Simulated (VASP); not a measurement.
Input of a VASP 6.6.1 run:

Contents of INCAR:

```
PREC     = Accurate       # precision mode
ENCUT    = 520            # plane-wave cutoff, eV
EDIFF    = 1E-6           # SCF threshold, eV
ISMEAR   = 0              # smearing method
SIGMA    = 0.1            # smearing width, eV
LREAL    = Auto         
LASPH    = True           # aspherical terms in the spheres
NELM     = 80             # most SCF steps
ALGO     = Fast           # electronic algorithm
ISIF     = 2              # what is computed and relaxed
LWAVE    = False          # write WAVECAR
LCHARG   = False          # write CHGCAR
GGA      = PE             # functional
NBANDS   = 67             # bands
```

The input KPOINTS:

```
Automatic mesh
0
Gamma
  2 2 2
```

File POSCAR:

```
Ba8Si7
1.0
   10.1304960000      0.0000000000      0.0000000000
    2.5326240000     -6.0086860000      0.0000000000
    0.0000000000      0.0000000000     -8.3232060000
Ba Si
8 7
Direct
    0.0715091889      0.7178268260      0.3819448900
    0.4135489885      0.2925647970      0.1129008461
    0.0666339300      0.7299382927      0.8799240341
    0.4348601205      0.2655950070      0.6239608872
    0.5686354887      0.7264664854      0.3766990749
    0.9371367797      0.2923369602      0.1109460705
    0.5732243996      0.7266666955      0.8863555702
    0.9266658243      0.2625851975      0.6188068636
    0.2228373752      0.1173635966      0.3732176039
    0.2762642523      0.8870681543      0.1262118227
    0.2215035222      0.1141920214      0.8705160007
    0.2802911405      0.8823404984      0.6218476390
    0.7565781973      0.9719937104      0.1655636061
    0.7198886004      0.1199741508      0.8794297534
    0.7852988638      0.8546104756      0.6532027442
```

Potentials or basis: VASP PAW PBE potentials, release 64 (Ba_sv, Si).

Launch:

```bash
$ cat potpaw_PBE.64/Ba_sv/POTCAR potpaw_PBE.64/Si/POTCAR > POTCAR
$ mpirun -np 1 vasp_std > vasp.out
```

Question: Predict the pressure.

Answer: 0.2 GPa.

Question: Estimate the band gap on the k mesh.

Answer: None (metal or under the smearing width).

Stress tensor (GPa, compression positive):
```
-0.36 -0.10  0.08
-0.10 -0.26 -0.16
 0.08 -0.16  1.16
```

Caveat: the k mesh is coarse (spacing up to 0.52 Å⁻¹), so the values aren't converged. The run has no spin-orbit coupling, so splittings on Ba are missing.

Cost: the PBE single point behind this (15 atoms in its input) needed 20 min on one MPI rank of Intel Xeon Platinum 8375C (Ice Lake). The host was shared with other jobs.
